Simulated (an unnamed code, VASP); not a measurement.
# Cross-check of InGaSe2 between VASP and the unnamed code, part 2 of 2

Aim: how closely do two programs agree when they are given the same cell, functional and k mesh? Of the first pair: The structure shown is the start of the unnamed-code relaxation below; VASP solves that cell, so the two are compared at the walk's first step.

VASP 6.6.1 and the unnamed code.

So far: Starting point; the unnamed code: relaxation, RPBE; VASP: single point, RPBE, start cell, pair 1.

### 3. VASP: single point, RPBE, start cell, pair 1 (continued)

Level of this step: RPBE; plane waves and PAW (In_d, Se, Ga_d) (VASP).

Numbers of over 12 decimals in the logs are rounded to 6 here.

OUTCAR, selected parts (step 3):

```text
ion  position               nearest neighbor table
   1  0.667  0.000  0.344-   4 2.41   3 2.58   3 2.58   3 2.58
   2  0.000  0.000  0.235-   4 2.58   4 2.58   4 2.58
   3  0.000  0.000  0.382-   1 2.58   1 2.58   1 2.58
   4  0.667  0.000  0.272-   1 2.41   2 2.58   2 2.58   2 2.58

  LATTYP: Found a hexagonal cell.
 ALAT       =     3.8811648289
 C/A-ratio  =     8.6846651679

 Subroutine GETGRP returns: Found  6 space group operations
 (whereof  6 operations were pure point group operations)

The static configuration has the point symmetry C_3v.

 Found     16 irreducible k-points:

   k-points           NKPTS =     16   k-points in BZ     NKDIM =     16   number of bands    NBANDS=     25

   dimension x,y,z NGX =    48 NGY =   28 NGZ =  224
   dimension x,y,z NGXF=    96 NGYF=   56 NGZF=  448

   ENCUT  =  400.0 eV  29.40 Ry    5.42 a.u.  10.96  6.33 54.97*2*pi/ulx,y,z

   NELECT =      38.0000    total number of electrons

 k-points in reciprocal lattice and weights: Automatic mesh
   0.00000000  0.00000000  0.00000000       0.008
   0.09090909 -0.00000000  0.00000000       0.050
   0.18181818  0.00000000  0.00000000       0.050
   0.27272727 -0.00000000  0.00000000       0.050
   0.36363636  0.00000000  0.00000000       0.050
   0.45454545  0.00000000  0.00000000       0.050
   0.00000000  0.09090909  0.00000000       0.050
   0.36363636  0.09090909  0.00000000       0.099
   0.45454545  0.09090909  0.00000000       0.099
[...]
0.00000000  0.27272727  0.00000000       0.050
  -0.09090909  0.27272727  0.00000000       0.050

 dipolmoment           0.000000      0.000000     -0.019453 electrons x Angstroem

 average (electrostatic) potential at core
       1-104.4706       2 -61.1423       3 -61.3129       4 -73.5867

 E-fermi :  -2.6293

 k-point     1 :       0.0000    0.0000    0.0000
  band No.  band energies     occupation
    ...
     15      -4.1740      2.00000
     16      -4.1740      2.00000
     17      -3.8907      2.00000
     18      -3.8907      2.00000
     19      -3.8125      2.00000
     20      -1.6497      0.00000
     21      -0.4969      0.00000
     22       1.0745      0.00000
     23       1.0745      0.00000
     24       1.5878      0.00000
    ...

 k-point     2 :       0.0909   -0.0000    0.0000
  band No.  band energies     occupation
    ...
     15      -4.7194      2.00000
     16      -4.4345      2.00000
     17      -4.2930      2.00000
     18      -3.9981      2.00000
     19      -3.7492      2.00000
     20      -1.1742      0.00000
     21      -0.0523      0.00000
     22       0.6973      0.00000
     23       1.1781      0.00000
     24       1.6795      0.00000
    ...

 k-point     3 :       0.1818    0.0000    0.0000
  band No.  band energies     occupation
    ...
     15      -5.6648      2.00000
     16      -5.2080      2.00000
     17      -4.5858      2.00000
     18      -4.2582      2.00000
     19      -3.7705      2.00000
     20      -0.6895      0.00000
     21      -0.2354      0.00000
     22       1.1231      0.00000
     23       1.3666      0.00000
     24       1.7586      0.00000
    ...

  Total        2.5014130      2.5014143      5.7634468      0.0000006      0.0000000     -0.0000000
  in kB        9.1143534      9.1143580     21.0001670      0.0000023      0.0000000     -0.0000000
  external PRESSURE =      13.0762928 kB  Pullay stress =       0.0000000 kB

  energy-cutoff  :      400.00
  volume of cell :      439.71
      direct lattice vectors                 reciprocal lattice vectors
     6.722375000  0.000000000  0.000000000     0.148756950 -0.257654568  0.000000000
     3.361188000  1.940583000  0.000000000     0.000000000  0.515309059  0.000000000
     0.000000000  0.000000000 33.706617000     0.000000000  0.000000000  0.029667765

 POSITION                                       TOTAL-FORCE (eV/Angst)
 -----------------------------------------------------------------------------------
      4.48158      0.00000     11.59316        -0.000000      0.000000      1.025318
      0.00000      0.00000      7.91120         0.000000      0.000000      0.622976
      0.00000      0.00000     12.86450        -0.000000      0.000000      1.132166
      4.48158      0.00000      9.18254         0.000000      0.000000     -2.780460
 -----------------------------------------------------------------------------------
    total drift:                               -0.000977     -0.000017      0.000078

  FREE ENERGIE OF THE ION-ELECTRON SYSTEM (eV)
  ---------------------------------------------------
  free  energy   TOTEN  =       -13.0084474449 eV

  energy  without entropy=      -13.0084474448  energy(sigma->0) =      -13.00844744

 vacuum level on the upper side and lower side of the slab         2.044         2.314

 total charge
# of ion       s       p       d       tot
------------------------------------------
    1        0.871   0.792   9.901  11.563
    2        1.471   2.306   0.022   3.799
    3        1.467   2.397   0.027   3.891
    4        0.911   0.707   9.977  11.595
--------------------------------------------------
tot          4.720   6.201  19.927  30.849

[... 3 further parts left out ...]
```

### 4. Side by side

Known differences besides the potentials themselves: the unnamed code cuts the interaction across the vacuum, VASP repeats the sheet with a dipole correction (LDIPOL); the data sets hold 58 valence electrons in the unnamed code (on its default PAW (the set named soft_2) files) and 38 in VASP; the cutoff is 420 eV in the unnamed code and 400 eV in VASP; the unnamed code makes its cores anew for this functional, VASP keeps those of its PBE data sets. Total energies have different zeros and are not compared.

Forces (eV/Å; atoms numbered as in POSCAR):

| atom | unnamed code x, y, z | VASP x, y, z |
| --- | --- | --- |
| In1 | 0.000, 0.000, 1.039 | 0.000, 0.000, 1.025 |
| Se2 | 0.000, 0.000, 0.640 | 0.000, 0.000, 0.623 |
| Se3 | 0.000, 0.000, 1.112 | 0.000, 0.000, 1.132 |
| Ga4 | 0.000, 0.000, -2.790 | 0.000, 0.000, -2.780 |

The forces differ by 9.1 meV/Å r.m.s., which is 1.0 % of the r.m.s. force of 0.933 eV/Å (both taken over all components). Where the cell holds vacuum, a pressure given here is an average over it and none of the material.

### 5. The unnamed code: relaxation, RPBE

This run makes the geometry at which the two programs are then compared.

The structure compared here is the end of the unnamed-code relaxation.

This is the run of step 2 again, met here at its other cell.

### 6. VASP: single point, RPBE, relaxed cell, pair 2

The same cell, functional, mesh and smearing now go to VASP, with its own data sets.

INCAR reads:

```
SYSTEM = InGaSe2
PREC = Accurate
ENCUT = 400
EDIFF = 1E-06
NELM = 120
ISMEAR = -1
SIGMA = 0.05
LREAL = .FALSE.
ALGO = Normal
GGA = RP
NBANDS = 25
LORBIT = 11
LWAVE = .FALSE.
LCHARG = .FALSE.
ISIF = 2
LDIPOL = .TRUE.
IDIPOL = 3
DIPOL = 0.5 0.5 0.308
LVHAR = .TRUE.
LASPH = .TRUE.
GGA_COMPAT = .FALSE.
EFERMI = MIDGAP
NELMDL = -8
```

POSCAR reads:

```
InGaSe2
1.0
    6.9300225317     -0.0000000089      0.0000000000
    3.4650112684      2.0005251826      0.0000000000
    0.0000000000      0.0000000000     33.7066174747
In Se Ga
1 2 1
Direct
    0.6666666667      0.0000000000      0.3464020795
    0.0000000000      0.0000000000      0.2334777492
    0.0000000000      0.0000000000      0.3860861963
    0.6666666667      0.0000000000      0.2667711380
```

KPOINTS reads:

```
Automatic mesh
0
Gamma
11 11 1
0 0 0
```

The projector-augmented-wave data sets are In_d, Se and Ga_d (PBE family, release 64).

Started as:

```
$ mpirun -np 1 vasp_std
```

Log:

```text
[banner, memory and clock lines left out]
running    1 mpi-ranks, on    1 nodes
[...]
[... a notice as in an earlier step ...]

 LDA part: xc-table for (Slater+PW92), standard interpolation
 POSCAR, INCAR and KPOINTS ok, starting setup
[...]
entering main loop
       N       E                     dE             d eps       ncg     rms          rms(c)
DAV:   1     0.249135504349E+03    0.24914E+03   -0.13690E+04   952   0.987E+02
DAV:   2     0.153954378881E+02   -0.23374E+03   -0.22997E+03   974   0.254E+02
DAV:   3    -0.127163400840E+02   -0.28112E+02   -0.27928E+02  1042   0.102E+02
DAV:   4    -0.137274465973E+02   -0.10111E+01   -0.10100E+01  1071   0.237E+01
[...]
DAV:  23    -0.134146655183E+02   -0.27996E-05   -0.57185E-08   645   0.138E-03    0.133E-04
DAV:  24    -0.134146665775E+02   -0.10591E-05   -0.16617E-08   620   0.691E-04    0.122E-04
DAV:  25    -0.134146675252E+02   -0.94770E-06   -0.21102E-08   650   0.761E-04
   1 F= -.13414668E+02 E0= -.13414667E+02  d E =-.338245E-06
```

Hardware: 1 MPI rank of Intel Xeon 6975P-C (Granite Rapids), shared host.

OUTCAR, selected parts (step 6):

```text
  Total       -0.0007081     -0.0007081     -0.0343237      0.0000000     -0.0000000      0.0000000
  in kB       -0.0024277     -0.0024277     -0.1176823      0.0000000     -0.0000000      0.0000000
  external PRESSURE =      -0.0408459 kB  Pullay stress =       0.0000000 kB

 POSITION                                       TOTAL-FORCE (eV/Angst)
 -----------------------------------------------------------------------------------
      4.62002     -0.00000     11.67604         0.000000      0.000000     -0.028946
      0.00000      0.00000      7.86975        -0.000000      0.000000     -0.018213
      0.00000      0.00000     13.01366         0.000000      0.000000      0.028096
      4.62002     -0.00000      8.99195         0.000000      0.000000      0.019063
 -----------------------------------------------------------------------------------
    total drift:                                0.000012     -0.000005     -0.002431

  FREE ENERGIE OF THE ION-ELECTRON SYSTEM (eV)
  ---------------------------------------------------
  free  energy   TOTEN  =       -13.4146675252 eV

  energy  without entropy=      -13.4146671869  energy(sigma->0) =      -13.41466736

[... 1 part as in an earlier step ...]

[... 2 further parts left out ...]
[key lines of the parts left out:]
E-fermi :  -3.0256
```

### 7. Differences

What differs besides the data sets and the points named for the pairs above, as far as they apply: the data sets hold 58 valence electrons in the unnamed code (on its default PAW (the set named soft_2) files) and 38 in VASP. Total energies have different zeros and are not compared.

The two programs side by side:

| quantity | unnamed code | VASP | difference |
| --- | --- | --- | --- |
| gap on the k mesh (eV) | 1.268 | 1.252 | +0.016 |

The largest component of a force difference here is 20 meV/Å. A gap on the mesh is an upper bound, since the band edges may lie between its points. Where the cell holds vacuum, a pressure given here is an average over it and none of the material.

### 8. What came out

```json
{
 "r.m.s. force difference (single point, RPBE, start cell, pair 1)": "0.97 % of the r.m.s. force",
 "difference in gap on the k mesh (single point, RPBE, relaxed cell, pair 2)": "0.016 eV",
 "r.m.s. force difference (single point, RPBE, relaxed cell, pair 2)": "9.1 meV/Å"
}
```

What this shows: The r.m.s. force difference is 9.1 meV/Å (single point, RPBE, relaxed cell, pair 2), within the 12 meV/Å picked in this series as the mark of a large difference. The data sets hold unlike numbers of valence electrons (58 in the unnamed code and 38 in VASP), so part of the differences may come from the potentials. How closely two codes agree says nothing of how well the functional describes the real material.

[Lines on the potential files, build, host, timing and source positions are cut from VASP's logs without a mark.]

[Logs are printed without paths, hosts, clocks, repeated set-up lines and the standing remarks that a program may print on its own settings, such as how far it seeks lower states.]

[Hosts, paths, dates, database ids (printed as entryN), source tags and the programs' standing remarks are cut or masked in the printed files.]

[VASP runs that did not converge can be left out without a line of their own.]
